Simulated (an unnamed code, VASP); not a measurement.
# MnCl2: VASP beside the unnamed code, part 2 of 2

Aim: how closely do two programs agree when they are given the same cell, functional and k mesh? Of the first pair: The structure shown is the end of the unnamed-code relaxation below.

VASP 6.6.1 and the unnamed code.

So far: Set-up; the unnamed code: relaxation, PBEsol with D3(BJ).

## 3. VASP: single point, PBEsol with D3(BJ), cell relaxed in part, pair 1

Level of this step: VASP Kohn-Sham DFT of a periodic cell, PBEsol with D3(BJ), VASP PAW PBE potentials, recommended, spin-polarised from a ferromagnetic start (one magnetic atom a cell); plane waves and PAW (Cl, Mn_pv) (VASP).

The same cell, functional, mesh and smearing now go to VASP, with its own data sets.

Lines of VASP's logs that name or quote its potential files are left out.

Contents of INCAR:

```
PREC = Accurate ; ENCUT = 520
EDIFF = 1E-6 ; ISMEAR = -1
SIGMA = 0.02 ; LREAL = False
LASPH = True ; NELM = 150
ALGO = Normal ; ISIF = 2
LWAVE = False ; LCHARG = False
ISPIN = 2 ; MAGMOM = 0 0 4
LORBIT = 11 ; LMAXMIX = 4
GGA = PS ; IVDW = 12
NBANDS = 24
```

Contents of POSCAR:

```
MnCl2
1.0
    3.5915699379      0.0000000000      0.0000000000
   -1.7957849689      3.1103908057      0.0000000000
    0.0000000000      0.0000000000     17.9116666667
Cl Mn
2 1
Direct
    0.3333333333      0.6666666667      0.5778427790
    0.0000000000      0.0000000000      0.4221572210
    0.6666666667      0.3333333333      0.5000000000
```

Contents of KPOINTS:

```
regular mesh
0
Gamma
  6 6 1
```

PAW data sets: Cl and Mn_pv (PBE family, release 64).

Launch:

```bash
$ mpirun -np 1 vasp_std > vasp.out
```

Numbers of over 12 decimals in the logs are rounded to 6 here.

The program printed:

```text
[banner, memory and clock lines left out]
POSCAR found type information on POSCAR ClMn
 POSCAR found :  2 types and       3 ions
|                                                                             |
|                                                                             |
|     You enforced a specific xc type in the INCAR file but a different       |
|     [... a line on the potential file left out ...]
|     I HOPE YOU KNOW WHAT YOU ARE DOING!                                     |
|                                                                             |

 LDA part: xc-table for (Slater+PW92), standard interpolation
 POSCAR, INCAR and KPOINTS ok, starting setup
 FFT: planning ... GRIDC
 FFT: planning ... GRID_SOFT
 FFT: planning ... GRID
 WAVECAR not read
 entering main loop
N       E                     dE             d eps       ncg     rms          rms(c)
DAV:   1     0.188908302117E+03    0.18891E+03   -0.12659E+04   784   0.878E+02
DAV:   2     0.830099348090E+01   -0.18061E+03   -0.16955E+03   800   0.217E+02
DAV:   3    -0.168062274259E+02   -0.25107E+02   -0.24795E+02   848   0.756E+01
DAV:   4    -0.174093129984E+02   -0.60309E+00   -0.60246E+00   816   0.141E+01
DAV:   5    -0.174207935714E+02   -0.11481E-01   -0.11480E-01   904   0.208E+00    0.132E+01
DAV:   6    -0.164186196335E+02    0.10022E+01   -0.61072E+00   784   0.226E+01    0.114E+01
DAV:   7    -0.162493674214E+02    0.16925E+00   -0.58862E-01   784   0.582E+00    0.703E+00
DAV:   8    -0.161079622390E+02    0.14141E+00   -0.10610E-01   816   0.270E+00    0.313E+00
DAV:   9    -0.162908559813E+02   -0.18289E+00   -0.29082E-02   760   0.130E+00    0.585E-01
DAV:  10    -0.163819588277E+02   -0.91103E-01   -0.17376E-02   720   0.574E-01    0.427E-01
DAV:  11    -0.164679007413E+02   -0.85942E-01   -0.13238E-02   752   0.415E-01    0.328E-01
DAV:  12    -0.166297278832E+02   -0.16183E+00   -0.54319E-02   768   0.791E-01    0.186E-01
DAV:  13    -0.166659393287E+02   -0.36211E-01   -0.53455E-03   768   0.255E-01    0.113E-01
DAV:  14    -0.166698618062E+02   -0.39225E-02   -0.18077E-04   808   0.605E-02    0.820E-02
[...]
DAV:  18    -0.166800614994E+02   -0.30289E-03   -0.35438E-05   768   0.201E-02    0.721E-03
DAV:  19    -0.166801208693E+02   -0.59370E-04   -0.53766E-06   800   0.883E-03    0.661E-03
DAV:  20    -0.166801569906E+02   -0.36121E-04   -0.30698E-06   712   0.611E-03    0.324E-03
DAV:  21    -0.166801831058E+02   -0.26115E-04   -0.51970E-06   720   0.680E-03    0.440E-03
DAV:  22    -0.166801853954E+02   -0.22896E-05   -0.15941E-07   576   0.162E-03    0.283E-03
DAV:  23    -0.166801881831E+02   -0.27877E-05   -0.17221E-07   592   0.154E-03    0.627E-04
DAV:  24    -0.166801909717E+02   -0.27886E-05   -0.22782E-07   576   0.149E-03    0.176E-03
DAV:  25    -0.166801917887E+02   -0.81695E-06   -0.95557E-08   600   0.950E-04
   1 F= -.17099434E+02 E0= -.17099434E+02  d E =-.699333E-14  mag=     5.0000
```

From OUTCAR (step 3):

```text
 ion  position               nearest neighbor table
   1  0.333  0.667  0.578-   3 2.50   3 2.50   3 2.50
   2  0.000  0.000  0.422-   3 2.50   3 2.50   3 2.50
   3  0.667  0.333  0.500-   2 2.50   1 2.50   1 2.50   2 2.50   2 2.50   1 2.50

The overall configuration has the point symmetry C_3v.
 The point group associated with its full space group is D_3d.

----------------------------------------------------------------------------------------

  volume of cell :     200.0946

  direct lattice vectors                    reciprocal lattice vectors
     3.591569938  0.000000000  0.000000000     0.278429772  0.160751504  0.000000000
    -1.795784969  3.110390806  0.000000000     0.000000000  0.321503008  0.000000000
     0.000000000  0.000000000 17.911666667     0.000000000  0.000000000  0.055829534

 Following reciprocal coordinates:
            Coordinates               Weight
  0.000000  0.000000  0.000000      1.000000
[...]
1     -52.7269      1.00000
      2     -52.7269      1.00000
      3     -52.7266      1.00000
      4     -18.0967      1.00000
      5     -18.0967      1.00000
      6      -8.2852      1.00000
      7      -8.0630      1.00000
      8      -8.0630      1.00000
      9      -6.9800      1.00000
     10      -6.9311      1.00000
     11      -6.9311      1.00000
     12      -5.1123      1.00000
     13      -4.7676      1.00000
     14      -4.7676      1.00000
     15      -3.4641      1.00000
     16      -3.4641      1.00000
     17       2.5722      0.00000
     18       4.2971      0.00000
     19       4.2972      0.00000
     20       5.8206      0.00000
     21       5.8234      0.00000
     22       6.1946      0.00000
     23       6.1946      0.00000
     24       7.0637      0.00000
 Fermi energy:        -2.5334683293

 spin component 2

 k-point     1 :       0.0000    0.0000    0.0000
  band No.  band energies     occupation
      1     -48.0204      1.00000
      2     -48.0204      1.00000
      3     -48.0189      1.00000
      4     -18.7534      1.00000
      5     -18.0813      1.00000
      6      -7.9420      1.00000
      7      -6.2284      1.00000
      8      -6.2284      1.00000
      9      -5.6327      1.00000
     10      -5.1854      1.00000
     11      -5.1854      1.00000
     12      -1.2787      0.00000
     13      -1.2787      0.00000
     14      -1.0201      0.00000
     15      -0.0618      0.00000
     16      -0.0618      0.00000
     17       1.2759      0.00000
     18       2.3336      0.00000
     19       2.9329      0.00000
     20       2.9748      0.00000
     21       4.0987      0.00000
     22       4.9266      0.00000
     23       6.2357      0.00000
     24       6.2357      0.00000

 k-point     2 :       0.1667   -0.0000    0.0000
  band No.  band energies     occupation
      1     -48.0237      1.00000
      2     -48.0212      1.00000
      3     -48.0184      1.00000
      4     -18.6003      1.00000
      5     -18.0249      1.00000
      6      -7.7803      1.00000
      7      -6.8313      1.00000
      8      -6.2472      1.00000
      9      -6.0172      1.00000
     10      -5.4526      1.00000
     11      -5.4381      1.00000
     12      -1.3504      0.00000
     13      -1.0484      0.00000
     14      -0.8570      0.00000
     15      -0.2750      0.00000
     16      -0.0984      0.00000
     17       2.0995      0.00000
     18       3.0303      0.00000
     19       3.4061      0.00000
     20       3.7040      0.00000
     21       4.3882      0.00000
     22       5.2143      0.00000
     23       5.5582      0.00000
     24       6.8199      0.00000

 k-point     3 :       0.3333    0.0000    0.0000
  band No.  band energies     occupation
      1     -48.0301      1.00000
      2     -48.0228      1.00000
      3     -48.0174      1.00000
      4     -18.2512      1.00000
      5     -17.9258      1.00000
      6      -7.9386      1.00000
      7      -7.5516      1.00000
      8      -6.6527      1.00000
      9      -6.2665      1.00000
     10      -5.8849      1.00000
     11      -5.7047      1.00000
     12      -1.5756      0.00000
     13      -0.7512      0.00000
     14      -0.6557      0.00000
     15      -0.0399      0.00000
     16      -0.0288      0.00000
     17       3.0729      0.00000
     18       3.2578      0.00000
     19       4.2658      0.00000
     20       4.5988      0.00000
     21       5.2989      0.00000
     22       5.9120      0.00000
     23       6.5037      0.00000
     24       6.6303      0.00000

 k-point     4 :       0.5000   -0.0000    0.0000
  band No.  band energies     occupation
      1     -48.0334      1.00000
      2     -48.0236      1.00000
      3     -48.0169      1.00000
      4     -18.0073      1.00000
      5     -17.9282      1.00000
      6      -8.4222      1.00000
      7      -7.7705      1.00000
      8      -6.2159      1.00000
      9      -6.1988      1.00000
     10      -6.1940      1.00000
     11      -6.1647      1.00000
     12      -1.6880      0.00000
     13      -0.6645      0.00000
     14      -0.6035      0.00000
     15       0.0636      0.00000
     16       0.2589      0.00000
     17       2.7753      0.00000
     18       3.0776      0.00000
     19       5.2165      0.00000
     20       5.4480      0.00000
     21       6.3820      0.00000
     22       6.3983      0.00000
     23       6.7513      0.00000
     24       6.7960      0.00000

 k-point     5 :       0.1667    0.1667    0.0000
  band No.  band energies     occupation
      1     -48.0279      1.00000
      2     -48.0231      1.00000
      3     -48.0177      1.00000
      4     -18.3487      1.00000
      5     -17.9449      1.00000
      6      -7.7008      1.00000
      7      -7.3224      1.00000
      8      -6.6738      1.00000
      9      -6.4074      1.00000
     10      -5.9017      1.00000
     11      -5.5660      1.00000
     12      -1.1502      0.00000
     13      -1.1464      0.00000
     14      -0.6395      0.00000
     15      -0.2231      0.00000
     16      -0.0931      0.00000
     17       3.2413      0.00000
     18       3.7032      0.00000
     19       3.9116      0.00000
     20       4.6244      0.00000
     21       5.0426      0.00000
     22       5.3812      0.00000
     23       5.7492      0.00000
     24       6.4798      0.00000

 k-point     6 :       0.3333    0.1667    0.0000
  band No.  band energies     occupation
      1     -48.0317      1.00000
      2     -48.0253      1.00000
      3     -48.0169      1.00000
      4     -18.0442      1.00000
      5     -17.8933      1.00000
      6      -8.1218      1.00000
      7      -7.6434      1.00000
      8      -6.7944      1.00000
      9      -6.3674      1.00000
     10      -6.3493      1.00000
     11      -5.9407      1.00000
     12      -1.3169      0.00000
     13      -0.7999      0.00000
     14      -0.6441      0.00000
     15      -0.0946      0.00000
     16       0.1706      0.00000
     17       3.3910      0.00000
     18       3.9474      0.00000
     19       4.9681      0.00000
     20       5.4339      0.00000
     21       6.1170      0.00000
     22       6.2057      0.00000
     23       6.5006      0.00000
     24       6.5846      0.00000

------------------------ aborting loop because EDIFF is reached ----------------------------------------

 Edisp (eV)   -0.41924

 E8    (eV) :    -0.2648

  FORCE on cell =-STRESS in cart. coord.  units (eV):
  Direction    XX          YY          ZZ          XY          YZ          ZX
  --------------------------------------------------------------------------------------
  augment    57.72009    57.72009    57.56691     0.00000    -0.00000     0.00000
  -------------------------------------------------------------------------------------
  Total       0.00038     0.00038    -0.00822     0.00000     0.00000    -0.00000
  in kB       0.00305     0.00305    -0.06583     0.00000     0.00000    -0.00000
  external pressure =       -0.02 kB  Pullay stress =        0.00 kB

 VOLUME and BASIS-vectors are now :
 -----------------------------------------------------------------------------
  energy-cutoff  :      520.00
  volume of cell :      200.09
      direct lattice vectors                 reciprocal lattice vectors
     3.591569938  0.000000000  0.000000000     0.278429772  0.160751504  0.000000000
    -1.795784969  3.110390806  0.000000000     0.000000000  0.321503008  0.000000000
     0.000000000  0.000000000 17.911666667     0.000000000  0.000000000  0.055829534

 POSITION                                       TOTAL-FORCE (eV/Angst)
 -----------------------------------------------------------------------------------
     -0.00000      2.07359     10.35013         0.000000      0.000000      0.009414
      0.00000      0.00000      7.56154         0.000000     -0.000000     -0.009414
      1.79578      1.03680      8.95583        -0.000000     -0.000000      0.000000
 -----------------------------------------------------------------------------------
    total drift:                                0.000002     -0.000001     -0.000001

  FREE ENERGIE OF THE ION-ELECTRON SYSTEM (eV)
  ---------------------------------------------------
  free  energy   TOTEN  =       -17.0994344923 eV

  energy  without entropy=      -17.0994344923  energy(sigma->0) =      -17.09943449

 total charge
# of ion       s       p       d       tot
------------------------------------------
    1        1.590   3.510   0.000   5.100
    2        1.590   3.510   0.000   5.100
    3        0.207   6.175   4.938  11.320
--------------------------------------------------
tot          3.387  13.195   4.938  21.521

 magnetization (x)
# of ion       s       p       d       tot
------------------------------------------
    1        0.009   0.098   0.000   0.107
    2        0.009   0.098   0.000   0.107
    3        0.030   0.026   4.367   4.422
--------------------------------------------------
tot          0.047   0.222   4.367   4.636

[... 1 further part left out ...]
```

## 4. Differences

Known differences besides the potentials themselves: the data sets hold 29 valence electrons in the unnamed code (on its default PAW (the set named soft_2) files) and 27 in VASP; the cutoff is 420 eV in the unnamed code and 520 eV in VASP; the unnamed code makes its cores anew for this functional, VASP keeps those of its PBE data sets; the unnamed code's pressure holds a Pulay correction, VASP's none; site moments are counted in spheres of each program's own size. Total energies have different zeros and are not compared.

Both answers:

```
              quantity  unnamed  VASP  difference
        pressure (GPa)   -0.01   0.00        0.00
gap on the k mesh (eV)   1.427  1.431      -0.004
     total moment (μB)    5.00   5.00        0.00
    moment on Mn3 (μB)    4.32   4.42       -0.10
    moment on Cl1 (μB)    0.13   0.11       +0.02
    moment on Cl2 (μB)    0.13   0.11       +0.02
```

The largest component of a force difference here is 14 meV/Å. A gap on the mesh is an upper bound, since the band edges may lie between its points. Where the cell holds vacuum, a pressure given here is an average over it and none of the material.

## 5. The unnamed code: relaxation, PBEsol with D3(BJ)

The two programs are compared at the cell with which this relaxation starts, whose forces are those of its first step.

The structure compared here is the start of the unnamed-code relaxation; VASP solves that cell, so the two are compared at the walk's first step.

This is the run of step 2 again, met here at its other cell.

## 6. VASP: single point, PBEsol with D3(BJ), start cell, pair 2

The same cell, functional, mesh and smearing now go to VASP, with its own data sets.

Contents of INCAR:

```
SYSTEM = MnCl2
ALGO     = Normal         ! electronic algorithm
EDIFF    = 1E-7           ! SCF threshold, eV
ENCUT    = 520            ! plane-wave cutoff, eV
GGA      = PS             ! functional
ISIF     = 2              ! what is computed and relaxed
ISMEAR   = -1             ! smearing method
ISPIN    = 2              ! spin polarisation
IVDW     = 12             ! dispersion correction
LASPH    = .TRUE.         ! aspherical terms in the spheres
LCHARG   = .FALSE.        ! write CHGCAR
LMAXMIX  = 4              ! l up to which the mixer works
LORBIT   = 11             ! projections on sites
LREAL    = .FALSE.        ! projectors in reciprocal space
LWAVE    = .FALSE.        ! write WAVECAR
MAGMOM   = 0 0 4          ! initial moments
NBANDS   = 24             ! bands
NELM     = 150            ! most SCF steps
PREC     = Accurate       ! precision mode
SIGMA    = 0.02           ! smearing width, eV
```

Contents of POSCAR:

```
MnCl2
1.0
    3.6860000000      0.0000000000      0.0000000000
   -1.8430000000      3.1921696380      0.0000000000
    0.0000000000      0.0000000000     17.9116666667
Cl Mn
2 1
Direct
    0.3333333330      0.6666666670      0.5812784960
    0.0000000000      0.0000000000      0.4187215040
    0.6666666670      0.3333333330      0.5000000000
```

Contents of KPOINTS:

```
k-points
0
G
  6 6 1
  0 0 0
```

Launch:

```bash
$ mpirun -np 1 vasp_std > vasp.out
```

The program printed:

```text
[banner, memory and clock lines left out]
POSCAR found type information on POSCAR ClMn
[...]
[... a notice as in an earlier step ...]

 LDA part: xc-table for (Slater+PW92), standard interpolation
 POSCAR, INCAR and KPOINTS ok, starting setup
[...]
entering main loop
N       E                     dE             d eps       ncg     rms          rms(c)
DAV:   1     0.186049066230E+03    0.18605E+03   -0.12673E+04   784   0.877E+02
DAV:   2     0.675583487649E+01   -0.17929E+03   -0.16827E+03   840   0.214E+02
DAV:   3    -0.169228601468E+02   -0.23679E+02   -0.23459E+02   856   0.739E+01
DAV:   4    -0.174587834269E+02   -0.53592E+00   -0.53554E+00   808   0.132E+01
[...]
DAV:  28    -0.166151370990E+02   -0.17776E-06   -0.67496E-09   592   0.236E-04    0.118E-04
DAV:  29    -0.166151372092E+02   -0.11022E-06   -0.15437E-09   544   0.161E-04    0.721E-05
DAV:  30    -0.166151372765E+02   -0.67247E-07   -0.21558E-10   528   0.830E-05
   1 F= -.17009356E+02 E0= -.17009356E+02  d E =-.209900E-13  mag=     5.0000
```

OUTCAR, selected parts (step 6):

```text
 Edisp (eV)   -0.39422

 POSITION                                       TOTAL-FORCE (eV/Angst)
 -----------------------------------------------------------------------------------
     -0.00000      2.12811     10.41167        -0.000000      0.000000     -0.633291
      0.00000      0.00000      7.50000         0.000000     -0.000000      0.633291
      1.84300      1.06406      8.95583         0.000000      0.000000      0.000000
 -----------------------------------------------------------------------------------
    total drift:                               -0.000000      0.000000     -0.000017

  FREE ENERGIE OF THE ION-ELECTRON SYSTEM (eV)
  ---------------------------------------------------
  free  energy   TOTEN  =       -17.0093558608 eV

  energy  without entropy=      -17.0093558608  energy(sigma->0) =      -17.00935586

 magnetization (x)
# of ion       s       p       d       tot
------------------------------------------
    1        0.007   0.086   0.000   0.093
    2        0.007   0.086   0.000   0.093
    3        0.030   0.023   4.409   4.462
--------------------------------------------------
tot          0.045   0.195   4.409   4.649
```

## 7. Comparison

What differs besides the data sets and the points named for the pairs above, as far as they apply: the data sets hold 29 valence electrons in the unnamed code (on its default PAW (the set named soft_2) files) and 27 in VASP. Total energies have different zeros and are not compared.

Forces (eV/Å; atoms numbered as in POSCAR):

```
atom       unnamed x, y, z          VASP x, y, z
 Cl1  0.000, 0.000, -0.643  0.000, 0.000, -0.633
 Cl2   0.000, 0.000, 0.643   0.000, 0.000, 0.633
 Mn3   0.000, 0.000, 0.000   0.000, 0.000, 0.000
```

The forces differ by 4.7 meV/Å r.m.s., which is 1.6 % of the r.m.s. force of 0.299 eV/Å (both taken over all components). Moments aren't recorded for both runs of this pair, so they may hold unlike magnetic states. Where the cell holds vacuum, a pressure given here is an average over it and none of the material.

## 8. What came out

```yaml
difference_in_gap_on_the_k_mesh_single_point_pbesol_with_d3_bj_cell_relaxed_in_part_pair_1: -0.0035 eV
r_m_s_force_difference_single_point_pbesol_with_d3_bj_cell_relaxed_in_part_pair_1: 6.8 meV/Å
r_m_s_force_difference_single_point_pbesol_with_d3_bj_start_cell_pair_2: 1.6 % of the r.m.s. force
```

What this shows: The r.m.s. force difference is 6.8 meV/Å (single point, PBEsol with D3(BJ), cell relaxed in part, pair 1), within the 12 meV/Å picked in this series as the mark of a large difference. The data sets hold unlike numbers of valence electrons (29 in the unnamed code and 27 in VASP), so part of the differences may come from the potentials. Such differences can come from data sets, numerical settings and the points named under the comparisons, not from the functional's error against experiment.

[Lines on the potential files, build, host, timing and source positions are cut from VASP's logs without a mark.]

[Logs are printed without paths, hosts, clocks, repeated set-up lines and the standing remarks that a program may print on its own settings, such as how far it seeks lower states.]

[Hosts, paths, dates, database ids (printed as entryN), source tags and the programs' standing remarks are cut or masked in the printed files.]

[VASP runs that did not converge can be left out without a line of their own.]
